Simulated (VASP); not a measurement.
# NbRu (Pm-3m) in VASP: a series of runs, part 2 of 2

VASP 6.6.1. Earlier steps stand in the parts before.

## (3) Single point, r2SCAN (strain -0.025 along x and y, -0.025 along z)

The input, POSCAR:

```
NbRu
1.0
    3.1044000000      0.0000000000      0.0000000000
    0.0000000000      3.1044000000      0.0000000000
    0.0000000000      0.0000000000      3.1044000000
Nb Ru
1 1
Direct
    0.0000000000      0.0000000000      0.0000000000
    0.5000000000      0.5000000000      0.5000000000
```

The input, INCAR.step1:

```
SYSTEM = NbRu
  PREC = Accurate
  ENCUT = 520
  ISMEAR = 0
  SIGMA = 0.15
  LREAL = .False.
  LASPH = .True.
  NELM = 100
  NBANDS = 20
  GGA = PE
  ALGO = Normal
  EDIFF = 1E-4
  LWAVE = .True.
  LCHARG = .False.
```

The input, INCAR.step2:

```
SYSTEM = NbRu
  PREC = Accurate
  ENCUT = 520
  EDIFF = 1E-6
  ISMEAR = 0
  SIGMA = 0.15
  LREAL = .False.
  LASPH = .True.
  NELM = 100
  ALGO = Normal
  ISIF = 2
  LWAVE = .False.
  LCHARG = .False.
  METAGGA = R2SCAN
  LMIXTAU = .True.
  NBANDS = 20
  ISTART = 1
```

The input, KPOINTS:

```
Automatic mesh
0
Gamma
  16 16 16
  0 0 0
```

Potentials or basis: VASP PAW PBE potentials, release 64 (Nb_sv, Ru_pv).

On the command line:

```console
$ cat potpaw_PBE.64/Nb_sv/POTCAR potpaw_PBE.64/Ru_pv/POTCAR > POTCAR
$ cp INCAR.step1 INCAR
$ mpirun -np 1 vasp_std > vasp.out
$ cp INCAR.step2 INCAR
$ mpirun -np 1 vasp_std > vasp.out
```

OUTCAR:

```text
SYSTEM = NbRu
   PREC = Accurate
   ENCUT = 520
   EDIFF = 1E-6
   ISMEAR = 0
   LREAL = .False.
   LASPH = .True.
   NELM = 100
   ISIF = 2
   METAGGA = R2SCAN
   ISTART = 1

 ion  position               nearest neighbor table
   1  0.000  0.000  0.000-   2 2.69   2 2.69   2 2.69   2 2.69   2 2.69   2 2.69   2 2.69   2 2.69

   2  0.500  0.500  0.500-   1 2.69   1 2.69   1 2.69   1 2.69   1 2.69   1 2.69   1 2.69   1 2.69

  LATTYP: Found a simple cubic cell.
 ALAT       =     3.1044000000

  Lattice vectors:

 A1 = (   3.1044000000,   0.0000000000,   0.0000000000)
 A2 = (   0.0000000000,   3.1044000000,   0.0000000000)
 A3 = (   0.0000000000,   0.0000000000,   3.1044000000)

Analysis of symmetry for initial positions (statically):
=====================================================================
 Subroutine PRICEL returns:
 Original cell was already a primitive cell.

 Routine SETGRP: Setting up the symmetry group for a
 simple cubic supercell.

 Subroutine GETGRP returns: Found 48 space group operations
 (whereof 48 operations were pure point group operations)
 out of a pool of 48 trial point group operations.

The static configuration has the point symmetry O_h .
[... 158 lines left out ...]
  free energy    TOTEN  =       -50.63063379 eV

  energy without entropy =      -50.59772436  energy(sigma->0) =      -50.61417908

 E-fermi :  13.6421     XC(G=0): -14.7529

 val. band max:       13.6391780839   @ k =   0.2500   0.1875   0.0000
 cond. band min:      13.6460500794   @ k =   0.3750   0.3125   0.0000
 fundamental gap:      0.0068719955
 Fermi energy:        13.6421233806

 k-point     1 :       0.0000    0.0000    0.0000
  band No.  band energies     occupation
      1     -43.8157      2.00000
      2     -31.0624      2.00000
      3     -31.0624      2.00000
      4     -31.0624      2.00000
      5     -18.9296      2.00000
      6     -18.9296      2.00000
[... 541 lines left out ...]
     19      18.4434      0.00000
     20      22.0563      0.00000

 [... further k-points ...]

------------------------ aborting loop because EDIFF is reached ----------------------------------------

  FORCE on cell =-STRESS in cart. coord.  units (eV):
  Direction    XX          YY          ZZ          XY          YZ          ZX
  --------------------------------------------------------------------------------------
  -------------------------------------------------------------------------------------
  Total        2.7992375      2.7992375      2.7992375     -0.0000000      0.0000000      0.0000000
  in kB      149.9054082    149.9054082    149.9054082     -0.0000000      0.0000000      0.0000000
  external PRESSURE =     149.9054082 kB  Pullay stress =       0.0000000 kB

 VOLUME and BASIS-vectors are now :
 -----------------------------------------------------------------------------
  energy-cutoff  :      520.00
  volume of cell :       29.92
      direct lattice vectors                 reciprocal lattice vectors
     3.104400000  0.000000000  0.000000000     0.322123438  0.000000000  0.000000000
     0.000000000  3.104400000  0.000000000     0.000000000  0.322123438  0.000000000
     0.000000000  0.000000000  3.104400000     0.000000000  0.000000000  0.322123438

 POSITION                                       TOTAL-FORCE (eV/Angst)
 -----------------------------------------------------------------------------------
      0.00000      0.00000      0.00000         0.000000      0.000000      0.000000
      1.55220      1.55220      1.55220         0.000000      0.000000      0.000000
 -----------------------------------------------------------------------------------
    total drift:                                0.000000      0.000000     -0.000000

  FREE ENERGIE OF THE ION-ELECTRON SYSTEM (eV)
  ---------------------------------------------------
  free  energy   TOTEN  =       -50.6306337903 eV

  energy  without entropy=      -50.5977243603  energy(sigma->0) =      -50.61417908
```

OSZICAR.step1:

```text
N       E                     dE             d eps       ncg     rms          rms(c)
DAV:   1     0.298330532373E+03    0.29833E+03   -0.15968E+04  6600   0.144E+03
DAV:   2    -0.985719680236E+01   -0.30819E+03   -0.30139E+03  7176   0.508E+02
DAV:   3    -0.202502659249E+02   -0.10393E+02   -0.10004E+02 10012   0.870E+01
DAV:   4    -0.207167186161E+02   -0.46645E+00   -0.46252E+00  9124   0.141E+01
DAV:   5    -0.207311826935E+02   -0.14464E-01   -0.14456E-01  9996   0.236E+00    0.136E+01
DAV:   6    -0.198099686596E+02    0.92121E+00   -0.17073E+00  9364   0.132E+01    0.456E+00
DAV:   7    -0.197232907346E+02    0.86678E-01   -0.64404E-01 10768   0.694E+00    0.213E+00
DAV:   8    -0.196953243507E+02    0.27966E-01   -0.14241E-01  8556   0.251E+00    0.113E+00
DAV:   9    -0.196992373773E+02   -0.39130E-02   -0.23188E-02  7692   0.154E+00    0.121E-01
DAV:  10    -0.196989777767E+02    0.25960E-03   -0.17520E-03 10368   0.369E-01    0.427E-02
DAV:  11    -0.196989764270E+02    0.13497E-05   -0.41751E-05  5244   0.729E-02
   1 F= -.19698976E+02 E0= -.19681439E+02  d E =-.350741E-01
```

It took 4.3 min on 1 thread of AMD EPYC 7R13 (Zen 3), shared host; peak memory 0.2 GiB.

What came out:

| Item | Value |
| --- | --- |
| Free energy | -50.6306 eV |
| Pressure | 15.0 GPa |
| Band gap on the k mesh | zero (an odd number of electrons rules out a gap without spin polarisation) |

Caveat: the cell differs from its parent crystal (strain -0.025 along x and y, -0.025 along z); the cell stands under pressure; the PAW data sets were made with another functional, which shifts forces and pressure a little.

## (4) Single point, r2SCAN (strain +0.025 along x and y, +0.025 along z)

The input, POSCAR:

```
NbRu
1.0
    3.2636000000      0.0000000000      0.0000000000
    0.0000000000      3.2636000000      0.0000000000
    0.0000000000      0.0000000000      3.2636000000
Nb Ru
1 1
Direct
    0.0000000000      0.0000000000      0.0000000000
    0.5000000000      0.5000000000      0.5000000000
```

The input, INCAR.step1:

```
ALGO = Normal
EDIFF = 1E-4
ENCUT = 520
GGA = PE
ISMEAR = 0
LASPH = True
LCHARG = False
LREAL = False
LWAVE = True
NBANDS = 20
NELM = 60
PREC = Accurate
SIGMA = 0.15
```

The input, INCAR.step2:

```
ALGO = Normal
EDIFF = 1E-6
ENCUT = 520
ISIF = 2
ISMEAR = 0
ISTART = 1
LASPH = True
LCHARG = True
LELF = True
LMIXTAU = True
LREAL = False
LVHAR = True
LWAVE = False
METAGGA = R2SCAN
NBANDS = 20
NELM = 60
PREC = Accurate
SIGMA = 0.15
```

The input, KPOINTS:

```
k-points
0
Gamma
  16 16 16
```

Potentials or basis: VASP PAW PBE potentials, release 64 (Nb_sv, Ru_pv).

On the command line:

```console
$ cat potpaw_PBE.64/Nb_sv/POTCAR potpaw_PBE.64/Ru_pv/POTCAR > POTCAR
$ cp INCAR.step1 INCAR
$ mpirun -np 1 vasp_std > vasp.out
$ cp INCAR.step2 INCAR
$ mpirun -np 1 vasp_std > vasp.out
```

OUTCAR:

```text
EDIFF = 1E-6
   ENCUT = 520
   ISIF = 2
   ISMEAR = 0
   ISTART = 1
   LASPH = True
   LREAL = False
   METAGGA = R2SCAN
   NELM = 60
   PREC = Accurate

 ion  position               nearest neighbor table
   1  0.000  0.000  0.000-   2 2.83   2 2.83   2 2.83   2 2.83   2 2.83   2 2.83   2 2.83   2 2.83

   2  0.500  0.500  0.500-   1 2.83   1 2.83   1 2.83   1 2.83   1 2.83   1 2.83   1 2.83   1 2.83

  LATTYP: Found a simple cubic cell.
 ALAT       =     3.2636000000

  Lattice vectors:

 A1 = (   3.2636000000,   0.0000000000,   0.0000000000)
 A2 = (   0.0000000000,   3.2636000000,   0.0000000000)
 A3 = (   0.0000000000,   0.0000000000,   3.2636000000)

Analysis of symmetry for initial positions (statically):
=====================================================================
 Subroutine PRICEL returns:
 Original cell was already a primitive cell.

 Routine SETGRP: Setting up the symmetry group for a
 simple cubic supercell.

 Subroutine GETGRP returns: Found 48 space group operations
 (whereof 48 operations were pure point group operations)
 out of a pool of 48 trial point group operations.

The static configuration has the point symmetry O_h .

Analysis of symmetry for dynamics (positions and initial velocities):
=====================================================================
 Subroutine PRICEL returns:
 Original cell was already a primitive cell.

 Routine SETGRP: Setting up the symmetry group for a
 simple cubic supercell.

 Subroutine GETGRP returns: Found 48 space group operations
 (whereof 48 operations were pure point group operations)
 out of a pool of 48 trial point group operations.

The dynamic configuration has the point symmetry O_h .

 Subroutine INISYM returns: Found 48 space group operations
 (whereof 48 operations are pure point group operations),
 and found     1 'primitive' translations
[... 108 lines left out ...]
   EMIN   =  10.00;   EMAX   =-10.00  energy-range for DOS
   EFERMI =   0.00;   METHOD = LEGACY
   ISMEAR =     0;   SIGMA  =   0.15  broadening in eV -4-tet -1-fermi 0-gaus
   EFERMI_NEDOS =   21; number of points for ismear=-14 and -15
   IALGO  =     38    algorithm
   IMIX   =      4    mixing-type and parameters
     AMIX     =   0.40;   BMIX     =  1.00
     AMIX_MAG =   1.60;   BMIX_MAG =  1.00
  volume/ion in A,a.u.               =      17.38       117.29
  Fermi-wavevector in a.u.,A,eV,Ry     =   1.504871  2.843793 30.812237  2.264636
  Thomas-Fermi vector in A             =   2.615794
   LORBIT       =      0    0 simple, 1 ext, 2 COOP (PROOUT), +10 PAW based schemes
   METAGGA = R2SCAN    functional components
   LHFCALC =     F    Hartree Fock is set to
   AEXX    =    0.0000 exact exchange contribution
   IVDW    =     0    specifies the selected vdW correction
   LEPSILON=     F    determine dielectric tensor
   LRPA    =     F    only Hartree local field effects (RPA)
 non-spin polarized calculation
 Gauss-broadening in eV      SIGMA  =   0.15
  energy-cutoff  :      520.00
  volume of cell :       34.76
 maximum number of plane-waves:       968
   NGX = 13   NGY = 13   NGZ = 13

 number of electron      27.0000004 magnetization

 Free energy of the ion-electron system (eV)
  ---------------------------------------------------
  ext. energy  EPLUGINS =         0.00000000
  ---------------------------------------------------
  free energy    TOTEN  =       -50.49635161 eV

  energy without entropy =      -50.45461222  energy(sigma->0) =      -50.47548191

 E-fermi :  11.2004     XC(G=0): -13.8077

 val. band max:       11.1998082592   @ k =   0.5000   0.2500   0.0625
 cond. band min:      11.2021698932   @ k =   0.3750   0.1250   0.0000
 fundamental gap:      0.0023616339
 Fermi energy:        11.2004451392

 k-point     1 :       0.0000    0.0000    0.0000
  band No.  band energies     occupation
      1     -46.4686      2.00000
      2     -33.2062      2.00000
      3     -33.2061      2.00000
      4     -33.2061      2.00000
      5     -21.6085      2.00000
      6     -21.6085      2.00000
[... 541 lines left out ...]
     19      15.0840      0.00000
     20      19.6821      0.00000

 [... further k-points ...]

------------------------ aborting loop because EDIFF is reached ----------------------------------------

  FORCE on cell =-STRESS in cart. coord.  units (eV):
  Direction    XX          YY          ZZ          XY          YZ          ZX
  --------------------------------------------------------------------------------------
  -------------------------------------------------------------------------------------
  Total       -4.1991501     -4.1991501     -4.1991501      0.0000000      0.0000000     -0.0000000
  in kB     -193.5446646   -193.5446646   -193.5446646      0.0000000      0.0000000     -0.0000000
  external PRESSURE =    -193.5446646 kB  Pullay stress =       0.0000000 kB

 VOLUME and BASIS-vectors are now :
 -----------------------------------------------------------------------------
  energy-cutoff  :      520.00
  volume of cell :       34.76
      direct lattice vectors                 reciprocal lattice vectors
     3.263600000  0.000000000  0.000000000     0.306410099  0.000000000  0.000000000
     0.000000000  3.263600000  0.000000000     0.000000000  0.306410099  0.000000000
     0.000000000  0.000000000  3.263600000     0.000000000  0.000000000  0.306410099

 POSITION                                       TOTAL-FORCE (eV/Angst)
 -----------------------------------------------------------------------------------
      0.00000      0.00000      0.00000         0.000000      0.000000      0.000000
      1.63180      1.63180      1.63180         0.000000      0.000000      0.000000
 -----------------------------------------------------------------------------------
    total drift:                                0.000000      0.000000     -0.000000

  FREE ENERGIE OF THE ION-ELECTRON SYSTEM (eV)
  ---------------------------------------------------
  free  energy   TOTEN  =       -50.4963516084 eV

  energy  without entropy=      -50.4546122182  energy(sigma->0) =      -50.47548191
```

OUTCAR.step1:

```text
EDIFF = 1E-4
   ENCUT = 520
   GGA = PE
   ISMEAR = 0
   LASPH = True
[... 773 lines left out ...]
 -----------------------------------------------------------------------------------
      0.00000      0.00000      0.00000         0.000000      0.000000      0.000000
      1.63180      1.63180      1.63180         0.000000      0.000000      0.000000
 -----------------------------------------------------------------------------------
    total drift:                                0.000000      0.000000     -0.000000

  FREE ENERGIE OF THE ION-ELECTRON SYSTEM (eV)
  ---------------------------------------------------
  free  energy   TOTEN  =       -19.6496599703 eV

  energy  without entropy=      -19.6057126195  energy(sigma->0) =      -19.62768629
```

Run time: 3.9 min. Hardware: 1 thread of AMD EPYC 7R13 (Zen 3), shared host; peak memory 0.21 GiB.

Results:

```yaml
Free_energy: -50.4964 eV
Pressure: -19.4 GPa
Band_gap_on_the_k_mesh: zero (an odd number of electrons rules out a gap without spin polarisation)
```

Caveat: the cell differs from its parent crystal (strain +0.025 along x and y, +0.025 along z); the cell stands under tension; the PAW data sets were made with another functional, which shifts forces and pressure a little.

## (5) Overview

| cell | gap on the mesh (eV) | pressure (GPa) |
| --- | --- | --- |
| a = 3.025 Å, 2 atoms | none | 43.1 |
| a = 3.104 Å, 2 atoms | none | 15.0 |
| a = 3.264 Å, 2 atoms | none | -19.4 |

Alike in all rows: task single point; level r2SCAN; potentials or basis VASP PAW PBE potentials, release 64 (Nb_sv, Ru_pv); no spin polarisation; k mesh 16 × 16 × 16; cutoff (eV) 520; smearing gaussian 0.15 eV.

Caveats: the PAW data sets were made with another functional, which shifts forces and pressure a little; the cell stands under pressure (at least some runs); the cell stands under tension (at least some runs).

Total energies depend on the potentials used, so only differences within one code and one set of settings carry meaning.
